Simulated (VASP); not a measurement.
# AgPdO2 (Pmmm) in VASP: further runs

Runs on AgPdO2. Level: r2SCAN. Tasks: single point.

Program: VASP 6.6.1. These are calculated values, not measurements. Logs are shortened: lines on timing, memory, paths and dates and some standing lists are left out, and cuts for length are marked.

## (1) The cell of the first run

Symmetry: Pmmm, No. 47, orthorhombic system. The conventional cell has a = 3.005 Å, b = 3.347 Å, c = 5.423 Å, α = 90.00°, β = 90.00°, γ = 90.00°. Within 3.1 Å of Ag (site symmetry mmm) lie 4 O at 2.17 Å and 2 Ag at 3.00 Å. Within 2.7 Å of Pd (site symmetry mmm) lie 4 O at 2.01 Å. Within 2.8 Å of O (site symmetry mm2) lie 2 Pd at 2.01 Å and 2 Ag at 2.17 Å and 2 O at 2.67 to 2.75 Å.

## (2) Single point, r2SCAN

File POSCAR:

```
AgPdO2
1.0
    3.0045100000      0.0000000000      0.0000000000
    0.0000000000      3.3471710000      0.0000000000
    0.0000000000      0.0000000000      5.4231400000
Ag Pd O
1 1 2
Direct
    0.5000000000      0.5000000000      0.5000000000
    0.0000000000      0.0000000000      0.0000000000
    0.5000000000      0.0000000000      0.2460430000
    0.5000000000      0.0000000000      0.7539570000
```

File INCAR.step1:

```
PREC = Accurate ; ENCUT = 520
ISMEAR = -1 ; SIGMA = 0.1
LREAL = False ; LASPH = True
NELM = 80 ; NBANDS = 24
GGA = PE ; ALGO = Normal
EDIFF = 1E-4 ; LWAVE = True
LCHARG = False
```

File INCAR.step2:

```
PREC = Accurate ; ENCUT = 520
EDIFF = 1E-6 ; ISMEAR = -1
SIGMA = 0.1 ; LREAL = False
LASPH = True ; NELM = 80
ALGO = Normal ; ISIF = 2
LWAVE = False ; LCHARG = False
METAGGA = R2SCAN ; LMIXTAU = True
NBANDS = 24 ; ISTART = 1
```

File KPOINTS:

```
regular mesh
0
Gamma
  9 8 5
```

Potentials or basis: VASP PAW PBE potentials, release 64 (Ag, Pd, O).

Launch:

```sh
$ cat potpaw_PBE.64/Ag/POTCAR potpaw_PBE.64/Pd/POTCAR potpaw_PBE.64/O/POTCAR > POTCAR
$ cp INCAR.step1 INCAR
$ mpirun -np 1 vasp_std > vasp.out
$ cp INCAR.step2 INCAR
$ mpirun -np 1 vasp_std > vasp.out
```

OUTCAR:

```text
PREC = Accurate
   ENCUT = 520
   EDIFF = 1E-6
   ISMEAR = -1
   LREAL = False
   LASPH = True
   NELM = 80
   ISIF = 2
   METAGGA = R2SCAN
   ISTART = 1

 ion  position               nearest neighbor table
   1  0.500  0.500  0.500-   3 2.17   4 2.17   3 2.17   4 2.17   2 3.52   2 3.52   2 3.52   2 3.52
                             2 3.52   2 3.52   2 3.52   2 3.52
   2  0.000  0.000  0.000-   3 2.01   4 2.01   3 2.01   4 2.01   1 3.52   1 3.52   1 3.52   1 3.52
                             1 3.52   1 3.52   1 3.52   1 3.52
   3  0.500  0.000  0.246-   2 2.01   2 2.01   1 2.17   1 2.17
   4  0.500  0.000  0.754-   2 2.01   2 2.01   1 2.17   1 2.17

  LATTYP: Found a simple orthorhombic cell.
 ALAT       =     3.0045100000
 B/A-ratio  =     1.1140488799
 C/A-ratio  =     1.8049998169

  Lattice vectors:

 A1 = (   3.0045100000,   0.0000000000,   0.0000000000)
 A2 = (   0.0000000000,   3.3471710000,   0.0000000000)
 A3 = (   0.0000000000,   0.0000000000,   5.4231400000)

Analysis of symmetry for initial positions (statically):
=====================================================================
 Subroutine PRICEL returns:
 Original cell was already a primitive cell.

 Routine SETGRP: Setting up the symmetry group for a
 simple orthorhombic supercell.

 Subroutine GETGRP returns: Found  8 space group operations
 (whereof  8 operations were pure point group operations)
 out of a pool of  8 trial point group operations.

The static configuration has the point symmetry D_2h.

Analysis of symmetry for dynamics (positions and initial velocities):
=====================================================================
 Subroutine PRICEL returns:
 Original cell was already a primitive cell.

 Routine SETGRP: Setting up the symmetry group for a
 simple orthorhombic supercell.

 Subroutine GETGRP returns: Found  8 space group operations
 (whereof  8 operations were pure point group operations)
 out of a pool of  8 trial point group operations.

The dynamic configuration has the point symmetry D_2h.

 Subroutine INISYM returns: Found  8 space group operations
 (whereof  8 operations are pure point group operations),
 and found     1 'primitive' translations

----------------------------------------------------------------------------------------

                                     Primitive cell

  volume of cell :      54.5384

  direct lattice vectors                    reciprocal lattice vectors
     3.004510000  0.000000000  0.000000000     0.332832974  0.000000000  0.000000000
     0.000000000  3.347171000  0.000000000     0.000000000  0.298759759  0.000000000
     0.000000000  0.000000000  5.423140000     0.000000000  0.000000000  0.184395018

  length of vectors
     3.004510000  3.347171000  5.423140000     0.332832974  0.298759759  0.184395018

  position of ions in fractional coordinates (direct lattice)
     0.500000000  0.500000000  0.500000000
     0.000000000  0.000000000  0.000000000
     0.500000000  0.000000000  0.246043000
     0.500000000  0.000000000  0.753957000

  ion indices of the primitive-cell ions
   primitive index   ion index
                 1           1
                 2           2
                 3           3
                 4           4

----------------------------------------------------------------------------------------

 KPOINTS: regular mesh

Automatic generation of k-mesh.
 Grid dimensions read from file:
 generate k-points for:    9    8    5

 Generating k-lattice:

  Cartesian coordinates                     Fractional coordinates (reciprocal lattice)
     0.036981442  0.000000000  0.000000000     0.111111111  0.000000000  0.000000000
     0.000000000  0.037344970  0.000000000     0.000000000  0.125000000  0.000000000
     0.000000000  0.000000000  0.036879004     0.000000000  0.000000000  0.200000000

  Length of vectors
     0.036981442  0.037344970  0.036879004

  Shift w.r.t. Gamma in fractional coordinates (k-lattice)
     0.000000000  0.000000000  0.000000000

 Subroutine IBZKPT returns following result:
 ===========================================

 Found     75 irreducible k-points:

 Following reciprocal coordinates:
            Coordinates               Weight
  0.000000  0.000000  0.000000      1.000000
  0.111111  0.000000  0.000000      2.000000
  0.222222  0.000000  0.000000      2.000000
  0.333333  0.000000  0.000000      2.000000
  0.444444  0.000000  0.000000      2.000000
  0.000000  0.125000  0.000000      2.000000
[... 16 lines left out ...]
  0.222222  0.500000  0.000000      2.000000
  0.333333  0.500000  0.000000      2.000000
 [... further k-points ...]
   k-points           NKPTS =     75   k-points in BZ     NKDIM =     75   number of bands    NBANDS=     24
   number of dos      NEDOS =    301   number of ions     NIONS =      4
   total plane-waves  NPLWV =  26880
   dimension x,y,z NGX =    24 NGY =   28 NGZ =   40
   dimension x,y,z NGXF=    48 NGYF=   56 NGZF=   80
   ions per type =               1   1   2
   NGX,Y,Z   is equivalent  to a cutoff of  13.28, 13.91, 12.26 a.u.
   NGXF,Y,Z  is equivalent  to a cutoff of  26.56, 27.81, 24.52 a.u.
 SYSTEM =  unknown system
   PREC   = accura    normal or accurate (medium, high low for compatibility)
   ISTART =      1    job   : 0-new  1-cont  2-samecut
   ICHARG =      0    charge: 1-file 2-atom 10-const
   ISPIN  =      1    spin polarized calculation?
   LNONCOLLINEAR =      F non collinear calculations
   LSORBIT =      F    spin-orbit coupling
   LASPH  =      T    aspherical Exc in radial PAW
   ENCUT  =  520.0 eV  38.22 Ry    6.18 a.u.   5.59  6.22 10.08*2*pi/ulx,y,z
   NELM   =     80;   NELMIN=  2; NELMDL=  0     # of ELM steps
   EDIFF  = 0.1E-05   stopping-criterion for ELM
   LREAL  =      F    real-space projection
   EDIFFG = 0.1E-04   stopping-criterion for IOM
   NSW    =      0    number of steps for IOM
   IBRION =     -1    ionic relax: 0-MD 1-quasi-New 2-CG
   NFREE  =      0    steps in history (QN), initial steepest desc. (CG)
   ISIF   =      2    stress and relaxation
   ISYM   =      2    0-nonsym 1-usesym 2-fastsym
   POTIM  = 0.5000    time-step for ionic-motion
   TEBEG  =    0.0;   TEEND  =   0.0 temperature during run
   PSTRESS=    0.0 pullay stress
   NELECT =      33.0000    total number of electrons
   NUPDOWN=      -1.0000    fix difference up-down
   EMIN   =  10.00;   EMAX   =-10.00  energy-range for DOS
   EFERMI =   0.00;   METHOD = LEGACY
   ISMEAR =    -1;   SIGMA  =   0.10  broadening in eV -4-tet -1-fermi 0-gaus
   EFERMI_NEDOS =   21; number of points for ismear=-14 and -15
   IALGO  =     38    algorithm
   IMIX   =      4    mixing-type and parameters
     AMIX     =   0.40;   BMIX     =  1.00
     AMIX_MAG =   1.60;   BMIX_MAG =  1.00
  volume/ion in A,a.u.               =      13.63        92.01
  Fermi-wavevector in a.u.,A,eV,Ry     =   1.384667  2.616641 26.086488  1.917303
  Thomas-Fermi vector in A             =   2.509150
   LORBIT       =      0    0 simple, 1 ext, 2 COOP (PROOUT), +10 PAW based schemes
   METAGGA = R2SCAN    functional components
   LHFCALC =     F    Hartree Fock is set to
   AEXX    =    0.0000 exact exchange contribution
   IVDW    =     0    specifies the selected vdW correction
   LEPSILON=     F    determine dielectric tensor
   LRPA    =     F    only Hartree local field effects (RPA)
 non-spin polarized calculation
  energy-cutoff  :      520.00
  volume of cell :       54.54
 maximum number of plane-waves:      1493
 NGX is ok and might be reduce to    24
   NGX = 11   NGY = 13   NGZ = 21

 number of electron      32.9999994 magnetization

 Free energy of the ion-electron system (eV)
  ---------------------------------------------------
  ext. energy  EPLUGINS =         0.00000000
  ---------------------------------------------------
  free energy    TOTEN  =       -57.97234217 eV

  energy without entropy =      -57.92007290  energy(sigma->0) =      -57.94620753

 E-fermi :   5.3765     XC(G=0): -11.8992

 val. band max:        5.3533889177   @ k =   0.2222   0.2500   0.0000
 cond. band min:       5.3937380408   @ k =   0.2222   0.5000   0.4000
 fundamental gap:      0.0403491231
 Fermi energy:         5.3765131371

 k-point     1 :       0.0000    0.0000    0.0000
  band No.  band energies     occupation
      1     -15.0500      2.00000
      2     -13.9686      2.00000
      3      -2.7417      2.00000
      4      -1.1448      2.00000
      5      -1.0850      2.00000
      6       0.4335      2.00000
[... 16 lines left out ...]
     23      19.2609      0.00000
     24      19.9263      0.00000

 k-point     2 :       0.1111    0.0000    0.0000
  band No.  band energies     occupation
      1     -14.9790      2.00000
      2     -14.0006      2.00000
      3      -2.5875      2.00000
      4      -1.1263      2.00000
      5      -1.0370      2.00000
      6       0.4728      2.00000
[... 16 lines left out ...]
     23      19.1181      0.00000
     24      19.9748      0.00000

 k-point     3 :       0.2222    0.0000    0.0000
  band No.  band energies     occupation
      1     -14.7945      2.00000
      2     -14.0814      2.00000
      3      -2.1811      2.00000
      4      -1.0217      2.00000
      5      -0.9112      2.00000
      6      -0.0108      2.00000
[... 16 lines left out ...]
     23      19.2080      0.00000
     24      19.7302      0.00000

 k-point     4 :       0.3333    0.0000    0.0000
  band No.  band energies     occupation
      1     -14.5758      2.00000
      2     -14.1725      2.00000
      3      -1.6907      2.00000
      4      -0.8172      2.00000
      5      -0.7626      2.00000
      6      -0.7599      2.00000
[... 16 lines left out ...]
     23      18.0110      0.00000
     24      19.3307      0.00000

 k-point     5 :       0.4444    0.0000    0.0000
  band No.  band energies     occupation
      1     -14.4270      2.00000
      2     -14.2317      2.00000
      3      -1.3705      2.00000
      4      -1.3005      2.00000
      5      -0.6559      2.00000
      6      -0.3954      2.00000
[... 16 lines left out ...]
     23      17.4192      0.00000
     24      17.5859      0.00000

 k-point     6 :       0.0000    0.1250    0.0000
  band No.  band energies     occupation
      1     -15.0115      2.00000
      2     -13.9797      2.00000
      3      -2.6323      2.00000
      4      -1.1173      2.00000
      5      -1.0285      2.00000
      6       0.4309      2.00000
[... 16 lines left out ...]
     23      18.9252      0.00000
     24      20.5793      0.00000
[... 379 lines left out ...]
 k-point    21 :       0.0000    0.5000    0.0000
  band No.  band energies     occupation
      1     -14.7795      2.00000
      2     -14.0439      2.00000
      3      -1.8823      2.00000
      4      -1.0482      2.00000
      5      -0.9470      2.00000
      6      -0.1733      2.00000
[... 16 lines left out ...]
     23      17.8441      0.00000
     24      17.8835      0.00000

 k-point    22 :       0.1111    0.5000    0.0000
  band No.  band energies     occupation
      1     -14.7094      2.00000
      2     -14.0753      2.00000
      3      -1.6950      2.00000
      4      -1.0760      2.00000
      5      -1.0092      2.00000
      6      -0.0753      2.00000
[... 16 lines left out ...]
     23      17.8328      0.00000
     24      18.3012      0.00000

 k-point    23 :       0.2222    0.5000    0.0000
  band No.  band energies     occupation
      1     -14.5273      2.00000
      2     -14.1547      2.00000
      3      -1.1760      2.00000
      4      -1.1522      2.00000
      5      -1.0457      2.00000
      6      -0.3223      2.00000
[... 16 lines left out ...]
     23      17.6714      0.00000
     24      18.1552      0.00000

 k-point    24 :       0.3333    0.5000    0.0000
  band No.  band energies     occupation
      1     -14.3112      2.00000
      2     -14.2445      2.00000
      3      -1.2468      2.00000
      4      -1.1534      2.00000
      5      -0.9363      2.00000
      6      -0.4338      2.00000
[... 16 lines left out ...]
     23      16.8715      0.00000
     24      17.4401      0.00000

 [... further k-points ...]
[... 5 lines left out ...]
  --------------------------------------------------------------------------------------
  -------------------------------------------------------------------------------------
  Total       -0.0279157      0.0554928      0.1461506      0.0000000      0.0000000      0.0000000
  in kB       -0.8200809      1.6302143      4.2934745      0.0000000      0.0000000      0.0000000
  external PRESSURE =       1.7012026 kB  Pullay stress =       0.0000000 kB

 VOLUME and BASIS-vectors are now :
 -----------------------------------------------------------------------------
  energy-cutoff  :      520.00
  volume of cell :       54.54
      direct lattice vectors                 reciprocal lattice vectors
     3.004510000  0.000000000  0.000000000     0.332832974  0.000000000  0.000000000
     0.000000000  3.347171000  0.000000000     0.000000000  0.298759759  0.000000000
     0.000000000  0.000000000  5.423140000     0.000000000  0.000000000  0.184395018

 POSITION                                       TOTAL-FORCE (eV/Angst)
 -----------------------------------------------------------------------------------
      1.50225      1.67359      2.71157         0.000000      0.000000     -0.000000
      0.00000      0.00000      0.00000         0.000000      0.000000     -0.000000
      1.50225      0.00000      1.33433         0.000000      0.000000     -0.013220
      1.50225      0.00000      4.08881         0.000000      0.000000      0.013220
 -----------------------------------------------------------------------------------
    total drift:                                0.000000      0.000000     -0.000000

  FREE ENERGIE OF THE ION-ELECTRON SYSTEM (eV)
  ---------------------------------------------------
  free  energy   TOTEN  =       -57.9723421698 eV

  energy  without entropy=      -57.9200728992  energy(sigma->0) =      -57.94620753
```

Run time: 4.3 min. Hardware: 1 thread of Intel Xeon Platinum 8259CL at 2.50GHz (Skylake/Cascade Lake), shared host; peak memory 0.25 GiB.

Results:

```
Free energy            : -57.9723 eV
Pressure               : 0.2 GPa
Largest force          : 0.013 eV/Å
Band gap on the k mesh : zero (an odd number of electrons rules out a gap without spin polarisation)
```

Forces on the atoms (eV/Å):
```
Ag   0.000  0.000  0.000
Pd   0.000  0.000  0.000
O    0.000  0.000 -0.013
O    0.000  0.000  0.013
```

Levels at points of the mesh, in eV from the Fermi level:
```csv
k point,band 12,band 13,band 14,band 15,band 16,band 17,band 18,band 19,band 20,band 21
"(0.00, 0.00, 0.00)",-3.11,-2.74,-2.32,-1.83,-1.29,1.00,1.80,2.57,5.80,8.34
"(0.00, 0.50, 0.00)",-2.32,-2.14,-2.06,-0.84,-0.47,-0.30,2.45,4.97,5.32,6.39
```

Caveat: the PAW data sets were made with another functional, which shifts forces and pressure a little; an odd number of electrons without spin polarisation forces a metal; a magnetic or distorted state may lie lower.

## (3) Single point, r2SCAN

POSCAR is that of step 2.

File INCAR.step1:

```
SYSTEM = AgPdO2
PREC = Accurate
ENCUT = 520
ISMEAR = -1
SIGMA = 0.1
LREAL = .FALSE.
LASPH = .TRUE.
NELM = 80
NBANDS = 24
GGA = PE
ALGO = Normal
EDIFF = 1E-4
LWAVE = .TRUE.
LCHARG = .FALSE.
```

File INCAR.step2:

```
SYSTEM = AgPdO2
PREC = Accurate
ENCUT = 520
EDIFF = 1E-6
ISMEAR = -1
SIGMA = 0.1
LREAL = .FALSE.
LASPH = .TRUE.
NELM = 80
ALGO = Normal
ISIF = 2
LWAVE = .FALSE.
LCHARG = .FALSE.
METAGGA = R2SCAN
LMIXTAU = .TRUE.
NBANDS = 24
ISTART = 1
```

File KPOINTS:

```
regular mesh
0
G
  9 8 5
  0 0 0
```

Potentials or basis: VASP PAW PBE potentials, release 64 (Ag, Pd, O).

Launch:

```sh
$ cat potpaw_PBE.64/Ag/POTCAR potpaw_PBE.64/Pd/POTCAR potpaw_PBE.64/O/POTCAR > POTCAR
$ cp INCAR.step1 INCAR
$ mpirun -np 1 vasp_std > vasp.out
$ cp INCAR.step2 INCAR
$ mpirun -np 1 vasp_std > vasp.out
```

It took 4.3 min on 1 thread of Intel Xeon Platinum 8259CL at 2.50GHz (Skylake/Cascade Lake), shared host; peak memory 0.24 GiB.

The run converged. Its results:

```
Free energy            : -57.9723 eV
Pressure               : 0.2 GPa
Largest force          : 0.013 eV/Å
Band gap on the k mesh : zero (an odd number of electrons rules out a gap without spin polarisation)
```

Forces on the atoms (eV/Å):
```
Ag   0.000  0.000  0.000
Pd   0.000  0.000  0.000
O    0.000  0.000 -0.013
O    0.000  0.000  0.013
```

Stress tensor (GPa, compression positive):
```
-0.08  0.00  0.00
 0.00  0.16  0.00
 0.00  0.00  0.43
```

Levels at points of the mesh, in eV from the Fermi level:
| k point | band 13 | band 14 | band 15 | band 16 | band 17 | band 18 | band 19 | band 20 |
| --- | --- | --- | --- | --- | --- | --- | --- | --- |
| (0.00, 0.00, 0.00) | -2.74 | -2.32 | -1.83 | -1.29 | 1.00 | 1.80 | 2.57 | 5.80 |
| (0.00, 0.50, 0.00) | -2.14 | -2.06 | -0.84 | -0.47 | -0.30 | 2.45 | 4.97 | 5.32 |

Caveat: the PAW data sets were made with another functional, which shifts forces and pressure a little; an odd number of electrons without spin polarisation forces a metal; a magnetic or distorted state may lie lower.

The gap in the log of VASP goes by the Fermi energy; the results here count the filled bands.